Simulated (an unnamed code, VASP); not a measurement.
# TiO2 (Anatase) in two plane-wave programs, part 2 of 2

Wanted: the spread between two codes on one cell, functional and k mesh. The structure shown is the start of the unnamed-code relaxation below; VASP solves that cell, so the two are compared at the walk's first step.

VASP 6.6.1 and the unnamed code.

So far. Step 3 (VASP: single point, PBEsol, start cell, pair 1): The run ends at a pressure of 5.37 GPa, with forces up to 0.14 eV/Å.

### 5. The unnamed code: relaxation, PBEsol

Level of this step: the unnamed code beside VASP: Kohn-Sham DFT, plane waves, PBEsol (unnamed code).

The two programs are compared at the cell with which this relaxation starts, whose forces are those of its first step. The cell compared in this pair holds 61.11 Å³, against 66.54 Å³ for the pair before.

The structure compared here is the start of the unnamed-code relaxation; VASP solves that cell, so the two are compared at the walk's first step.

The input, input.yaml:

```yaml
crystal:
  lattice:
    - [-1.8548124165, 1.8548124165, 4.4404788116]
    - [1.8548124165, -1.8548124165, 4.4404788116]
    - [1.8548124165, 1.8548124165, -4.4404788116]
  atoms:
    - { symbol: O, position: [0.2165158869, 0.2165158869, 0.0] }
    - { symbol: O, position: [0.9665158869, 0.4665158869, 0.5] }
    - { symbol: O, position: [0.5334841131, 0.0334841131, 0.5] }
    - { symbol: O, position: [0.7834841131, 0.7834841131, 0.0] }
    - { symbol: Ti, position: [0.0, 0.0, 0.0] }
    - { symbol: Ti, position: [0.75, 0.25, 0.5] }
kpoints:
  mp_grid: { grid: [12, 12, 12] }
hamiltonian:
  xc: pbesol
  pseudopotentials: { kind: paw, paw: { folder: soft_1 }, xc_functional: pbe }
scf:
  occupations: { method: fixed }
output:
  forces: true
  stress: true
  eigenvalues: true
relax:
  adjacent_minimum: "off"
  f_tol: 0.001
  max_steps: 60
  cell: { stress_tol: 0.01, fix: [volume] }
```

Launch:

```sh
> dft run input.yaml --threads 8 --pin off --max-ram 16384MiB --backend cpu --events-out ev --progress --plain --runs-dir out
```

Numbers of over 12 decimals in the logs are rounded to 6 here.

What it wrote:

```text
[...]
Crystal: 6 atoms, lattice volume = 61.107 Å³
Basis set: ecut = 420 eV, 1203 PW (Γ), exchange–correlation on 72×72×72 points (8 copies of the dense FFT grid, shifted against one another)
Bands: 30, of which v1, the nominal top of the filled ones, is band 24 counted from 1 (23 counted from 0)
Symmetry: 16 space group operations
[...]
k-points: 163 of 1728
[...]
cell:  # Å, volume = 61.1068 Å³
    - [-1.865130, 1.865130, 4.391485]
    - [1.865130, -1.865130, 4.391485]
    - [1.865130, 1.865130, -4.391485]
  atoms:
    - { symbol: O, position: [0.219365, 0.219365, 0] }
    - { symbol: O, position: [0.969365, 0.469365, 0.500000] }
    - { symbol: O, position: [0.530635, 0.030635, 0.5] }
    - { symbol: O, position: [0.780635, 0.780635, 0] }
    - { symbol: Ti, position: [0, 0, 0] }
    - { symbol: Ti, position: [0.750000, 0.250000, 0.500000] }
[key lines of the parts left out:]
SCF converged after 5 iterations
Free energy (F): -7199.328273 eV
Fermi energy:    8.777345 eV
P = ⅓ Tr σ = 21.0342 GPa (210.342 kbar)
```

It took 39 s on 8 threads of Arm Neoverse N1, shared host; peak memory 0.62 GiB.

### 6. VASP: single point, PBEsol, start cell, pair 2

The same cell, functional and mesh now go to VASP, with its own data sets.

The input, INCAR:

```
SYSTEM = TiO2
PREC = Accurate
ENCUT = 520
EDIFF = 1E-06
NELM = 120
ISMEAR = 0
SIGMA = 0.01
LREAL = .FALSE.
ALGO = Normal
GGA = PS
NBANDS = 30
LASPH = .TRUE.
LORBIT = 11
LWAVE = .FALSE.
LCHARG = .FALSE.
ISIF = 2
GGA_COMPAT = .FALSE.
EFERMI = MIDGAP
KPAR = 2
```

The input, POSCAR:

```
TiO2
1.0
   -1.8548120000      1.8548120000      4.4404790000
    1.8548120000     -1.8548120000      4.4404790000
    1.8548120000      1.8548120000     -4.4404790000
O Ti
4 2
Direct
    0.2165158308      0.2165158308      0.0000000000
    0.9665158871      0.4665158871      0.5000000000
    0.5334841129      0.0334841129      0.5000000000
    0.7834840566      0.7834840566      0.0000000000
    0.0000000000      0.0000000000      0.0000000000
    0.7499999437      0.2499999437      0.5000000000
```

The input, KPOINTS:

```
Automatic mesh
0
Gamma
12 12 12
0 0 0
```

PAW data sets: O and Ti_sv (PBE family, release 64).

Launch:

```sh
> mpirun -np 2 vasp_std
```

What it wrote:

```text
[banner, memory and clock lines left out]
running    2 mpi-ranks, on    1 nodes
[...]
[... a notice as in an earlier step ...]

 LDA part: xc-table for (Slater+PW92), standard interpolation
 POSCAR, INCAR and KPOINTS ok, starting setup
[...]
entering main loop
       N       E                     dE             d eps       ncg     rms          rms(c)
DAV:   1     0.679710919401E+03    0.67971E+03   -0.24778E+04  9780   0.190E+03
DAV:   2     0.362795706406E+02   -0.64343E+03   -0.61225E+03 10714   0.559E+02
DAV:   3    -0.658523647844E+02   -0.10213E+03   -0.99953E+02 14788   0.206E+02
DAV:   4    -0.707840543871E+02   -0.49317E+01   -0.49267E+01 13492   0.447E+01
[...]
DAV:  14    -0.557527031090E+02   -0.18755E-05   -0.64915E-05 13432   0.735E-02    0.139E-02
DAV:  15    -0.557527021580E+02    0.95108E-06   -0.17006E-05 11854   0.462E-02    0.621E-03
DAV:  16    -0.557527020441E+02    0.11382E-06   -0.77310E-07  5814   0.110E-02
   1 F= -.55752702E+02 E0= -.55752702E+02  d E =0.000000E+00
```

Hardware: 2 MPI ranks of Intel Xeon Platinum 8375C at 2.90GHz (Ice Lake), shared host.

OUTCAR, selected parts (step 6):

```text
  Total        9.0632609      9.0632609      9.1067023      0.0000000      0.0000000      0.0000000
  in kB      237.6322931    237.6322931    238.7712969      0.0000000      0.0000000      0.0000000
  external PRESSURE =     238.0119611 kB  Pullay stress =       0.0000000 kB

 POSITION                                       TOTAL-FORCE (eV/Angst)
 -----------------------------------------------------------------------------------
      0.00000      0.00000      1.92287         0.000000      0.000000      0.197254
     -0.00000      1.85481      4.14311        -0.000000     -0.000000      0.197254
      0.00000      1.85481      0.29737        -0.000000     -0.000000     -0.197254
      0.00000      0.00000      6.95809        -0.000000     -0.000000     -0.197254
      0.00000      0.00000      0.00000         0.000000      0.000000     -0.000000
      0.00000      1.85481      2.22024         0.000000      0.000000     -0.000000
 -----------------------------------------------------------------------------------
    total drift:                                0.000000      0.000000      0.002023

  FREE ENERGIE OF THE ION-ELECTRON SYSTEM (eV)
  ---------------------------------------------------
  free  energy   TOTEN  =       -55.7527020441 eV

  energy  without entropy=      -55.7527020441  energy(sigma->0) =      -55.75270204

[... 1 part as in an earlier step ...]

[... 2 further parts left out ...]
[key lines of the parts left out:]
E-fermi :   5.4073
```

The run ends at a pressure of 23.80 GPa, with forces up to 0.20 eV/Å.

### 7. Differences

Forces (eV/Å; atoms numbered as in POSCAR):

```
atom       unnamed x, y, z          VASP x, y, z
  O1   0.000, 0.000, 0.165   0.000, 0.000, 0.197
  O2   0.000, 0.000, 0.165   0.000, 0.000, 0.197
  O3  0.000, 0.000, -0.165  0.000, 0.000, -0.197
  O4  0.000, 0.000, -0.165  0.000, 0.000, -0.197
 Ti5   0.000, 0.000, 0.000   0.000, 0.000, 0.000
 Ti6   0.000, 0.000, 0.000   0.000, 0.000, 0.000
```

The forces differ by 15 meV/Å r.m.s., which is 16.5 % of the r.m.s. force of 0.093 eV/Å (both taken over all components).

### 8. The unnamed code: relaxation, PBEsol

The two programs are compared at the cell with which this relaxation starts, whose forces are those of its first step. The cell compared in this pair holds 63.82 Å³, against 61.11 Å³ for the pair before.

The structure compared here is the start of the unnamed-code relaxation; VASP solves that cell, so the two are compared at the walk's first step.

input.yaml, the sections that differ from step 5:

```yaml
crystal:
  lattice:
    - [-1.8623305013, 1.8623305013, 4.6004638544]
    - [1.8623305013, -1.8623305013, 4.6004638544]
    - [1.8623305013, 1.8623305013, -4.6004638544]
  atoms:
    - { symbol: O, position: [0.2114578221, 0.2114578221, 0.0] }
    - { symbol: O, position: [0.9614578221, 0.4614578221, 0.5] }
    - { symbol: O, position: [0.5385421779, 0.0385421779, 0.5] }
    - { symbol: O, position: [0.7885421779, 0.7885421779, 0.0] }
    - { symbol: Ti, position: [0.0, 0.0, 0.0] }
    - { symbol: Ti, position: [0.75, 0.25, 0.5] }
# kpoints, hamiltonian, scf, output, relax: as in step 5
```

Launch:

```sh
> dft run input.yaml --threads 8 --pin off --max-ram 16384MiB --backend cpu --events-out ev --progress --plain --runs-dir out
```

What it wrote:

```text
[...]
Crystal: 6 atoms, lattice volume = 63.823 Å³
Basis set: ecut = 420 eV, 1267 PW (Γ), FFT grids on a1+a3, a2+a3, a3, exchange–correlation on 50×50×72 points (8 copies of the dense FFT grid, shifted against one another)
Bands: 30, of which v1, the nominal top of the filled ones, is band 24 counted from 1 (23 counted from 0)
Symmetry: 16 space group operations
[...]
cell:  # Å, volume = 63.8227 Å³
    - [-1.871772, 1.871772, 4.554170]
    - [1.871772, -1.871772, 4.554170]
    - [1.871772, 1.871772, -4.554170]
  atoms:
    - { symbol: O, position: [0.213864, 0.213864, 0] }
    - { symbol: O, position: [0.963864, 0.463864, 0.5] }
    - { symbol: O, position: [0.536136, 0.036136, 0.500000] }
    - { symbol: O, position: [0.786136, 0.786136, 0] }
    - { symbol: Ti, position: [0, 0, 0] }
    - { symbol: Ti, position: [0.750000, 0.250000, 0.500000] }
[key lines of the parts left out:]
SCF converged after 6 iterations
Free energy (F): -7199.605659 eV
Fermi energy:    8.089541 eV
P = ⅓ Tr σ = 11.8923 GPa (118.923 kbar)
```

It took 34 s on 8 threads of Arm Neoverse N1, shared host; peak memory 0.62 GiB.

### 9. VASP: single point, PBEsol, start cell, pair 3

The same cell, functional and mesh now go to VASP, with its own data sets.

INCAR is that of step 6.

The input, POSCAR:

```
TiO2
1.0
   -1.8623310000      1.8623310000      4.6004640000
    1.8623310000     -1.8623310000      4.6004640000
    1.8623310000      1.8623310000     -4.6004640000
O Ti
4 2
Direct
    0.2114578008      0.2114578008      0.0000000000
    0.9614578008      0.4614578008      0.5000000000
    0.5385421992      0.0385421992      0.5000000000
    0.7885421992      0.7885421992      0.0000000000
    0.0000000000      0.0000000000      0.0000000000
    0.7500000000      0.2500000000      0.5000000000
```

KPOINTS is that of step 6.

Launch:

```sh
> mpirun -np 2 vasp_std
```

What it wrote:

```text
[... set-up lines as in an earlier step ...]
 entering main loop
       N       E                     dE             d eps       ncg     rms          rms(c)
DAV:   1     0.679331178144E+03    0.67933E+03   -0.24758E+04  9780   0.189E+03
DAV:   2     0.397337541086E+02   -0.63960E+03   -0.60727E+03 10654   0.556E+02
DAV:   3    -0.665618785856E+02   -0.10630E+03   -0.10405E+03 14590   0.208E+02
DAV:   4    -0.715026739462E+02   -0.49408E+01   -0.49350E+01 13610   0.449E+01
[...]
DAV:  14    -0.560443640972E+02   -0.62956E-06   -0.92567E-05 13446   0.894E-02    0.153E-02
DAV:  15    -0.560443632002E+02    0.89694E-06   -0.18836E-05 12132   0.467E-02    0.657E-03
DAV:  16    -0.560443630792E+02    0.12102E-06   -0.79214E-07  5868   0.953E-03
   1 F= -.56044363E+02 E0= -.56044363E+02  d E =0.000000E+00
```

Parts of OUTCAR (step 9):

```text
  Total        5.5738488      5.5738488      5.6562378      0.0000000      0.0000000      0.0000000
  in kB      139.9234151    139.9234151    141.9916707      0.0000000      0.0000000      0.0000000
  external PRESSURE =     140.6128336 kB  Pullay stress =       0.0000000 kB

 POSITION                                       TOTAL-FORCE (eV/Angst)
 -----------------------------------------------------------------------------------
      0.00000      0.00000      1.94561         0.000000      0.000000      0.165677
      0.00000      1.86233      4.24584         0.000000      0.000000      0.165677
      0.00000      1.86233      0.35462         0.000000      0.000000     -0.165677
      0.00000      0.00000      7.25532        -0.000000     -0.000000     -0.165677
      0.00000      0.00000      0.00000        -0.000000     -0.000000     -0.000000
      0.00000      1.86233      2.30023        -0.000000     -0.000000     -0.000000
 -----------------------------------------------------------------------------------
    total drift:                               -0.000000      0.000000      0.000000

  FREE ENERGIE OF THE ION-ELECTRON SYSTEM (eV)
  ---------------------------------------------------
  free  energy   TOTEN  =       -56.0443630792 eV

  energy  without entropy=      -56.0443630792  energy(sigma->0) =      -56.04436308

[... 1 part as in an earlier step ...]

[... 2 further parts left out ...]
[key lines of the parts left out:]
E-fermi :   4.9720
```

The run ends at a pressure of 14.06 GPa, with forces up to 0.17 eV/Å.

### 10. Comparison

Forces (eV/Å; atoms numbered as in POSCAR):

```
atom       unnamed x, y, z          VASP x, y, z
  O1   0.000, 0.000, 0.139   0.000, 0.000, 0.166
  O2   0.000, 0.000, 0.139   0.000, 0.000, 0.166
  O3  0.000, 0.000, -0.139  0.000, 0.000, -0.166
  O4  0.000, 0.000, -0.139  0.000, 0.000, -0.166
 Ti5   0.000, 0.000, 0.000   0.000, 0.000, 0.000
 Ti6   0.000, 0.000, 0.000   0.000, 0.000, 0.000
```

The forces differ by 13 meV/Å r.m.s., which is 16.3 % of the r.m.s. force of 0.078 eV/Å (both taken over all components).

### 11. Outcome

- r.m.s. force difference (single point, PBEsol, start cell, pair 1): 10 meV/Å
- r.m.s. force difference (single point, PBEsol, start cell, pair 2): 15 meV/Å
- r.m.s. force difference (single point, PBEsol, start cell, pair 3): 13 meV/Å

**Reading.** The r.m.s. force difference is 15 meV/Å (single point, PBEsol, start cell, pair 2), beyond the 12 meV/Å picked in this series as the mark of a large difference. What causes the difference of the single point, PBEsol, start cell, pair 2 pair stays open here. What causes the difference of the single point, PBEsol, start cell, pair 3 pair stays open here. 6 further pairs of this series are not shown here. Such differences can come from data sets, numerical settings and the points named under the comparisons, not from the functional's error against experiment.

[Lines on the potential files, build, host, timing and source positions are cut from VASP's logs without a mark.]

[Logs are printed without paths, hosts, clocks, repeated set-up lines and the standing remarks that a program may print on its own settings, such as how far it seeks lower states.]

[Hosts, paths, dates, database ids (printed as entryN), source tags and the programs' standing remarks are cut or masked in the printed files.]

[VASP runs that did not converge can be left out without a line of their own.]
